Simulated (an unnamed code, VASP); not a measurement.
# One calculation of Rb3Cd, two programs

Contents of POSCAR:

```
Rb3Cd
1.0
    0.0000000000      5.0883774374      5.0883774374
    5.0883774374      0.0000000000      5.0883774374
    5.0883774374      5.0883774374      0.0000000000
Rb Cd
3 1
Direct
    0.2500000000      0.2500000000      0.2500000000
    0.7500000000      0.7500000000      0.7500000000
    0.5000000000      0.5000000000      0.5000000000
    0.0000000000      0.0000000000      0.0000000000
```

INCAR.step1

```
SYSTEM = Rb3Cd
PREC = Accurate
ENCUT = 520
ISMEAR = 1
SIGMA = 0.1
LREAL = .FALSE.
LASPH = .TRUE.
NELM = 60
NBANDS = 28
GGA = PE
ALGO = Normal
EDIFF = 1E-4
LWAVE = .TRUE.
LCHARG = .FALSE.
```

INCAR.step2

```
SYSTEM = Rb3Cd
PREC = Accurate
ENCUT = 520
EDIFF = 1E-7
ISMEAR = 1
SIGMA = 0.1
LREAL = .FALSE.
LASPH = .TRUE.
NELM = 60
ALGO = Normal
ISIF = 2
LWAVE = .FALSE.
LCHARG = .TRUE.
METAGGA = R2SCAN
LMIXTAU = .TRUE.
LELF = .TRUE.
LVHAR = .TRUE.
NBANDS = 28
ISTART = 1
```

File KPOINTS:

```
Automatic mesh
0
G
  4 4 4
  0 0 0
```

Input for the unnamed code:

```yaml
crystal:
  lattice:
    - [0.0, 5.088377437438602, 5.088377437438602]
    - [5.088377437438602, 0.0, 5.088377437438602]
    - [5.088377437438602, 5.088377437438602, 0.0]
  atoms:
    - { symbol: Rb, position: [0.25, 0.25, 0.25] }
    - { symbol: Rb, position: [0.75, 0.75, 0.75] }
    - { symbol: Rb, position: [0.5, 0.5, 0.5] }
    - { symbol: Cd, position: [0.0, 0.0, 0.0] }
basis:
  ecutwfc: 600.0
kpoints:
  mp_grid:
    grid: [4, 4, 4]
hamiltonian:
  xc: r2scan
scf:
  occupations:
    method: cold
output:
  stress: true
```

Alike in both runs: task single point; functional r2SCAN; k mesh 4 × 4 × 4; no spin polarisation.

|  | VASP | unnamed code |
| --- | --- | --- |
| version | VASP 6.6.1 | unnamed code |
| potentials or method | VASP PAW PBE potentials, release 64 (Rb_sv, Cd), cutoff 520 eV | plane waves, PAW |
| occupations | methfessel-paxton of order 1, width 0.1 eV | cold |
| valence electrons in the cell | 39 | 47 |

|  | VASP | unnamed code | unnamed code less VASP |
| --- | --- | --- | --- |
| pressure (GPa) | -0.4 | -0.4 | 0.00 |

VASP's potentials were made for PBE, not for r2SCAN. VASP's potentials hold 39 valence electrons a cell and the unnamed code's 47, so a difference there can come from the potentials and not from the codes.
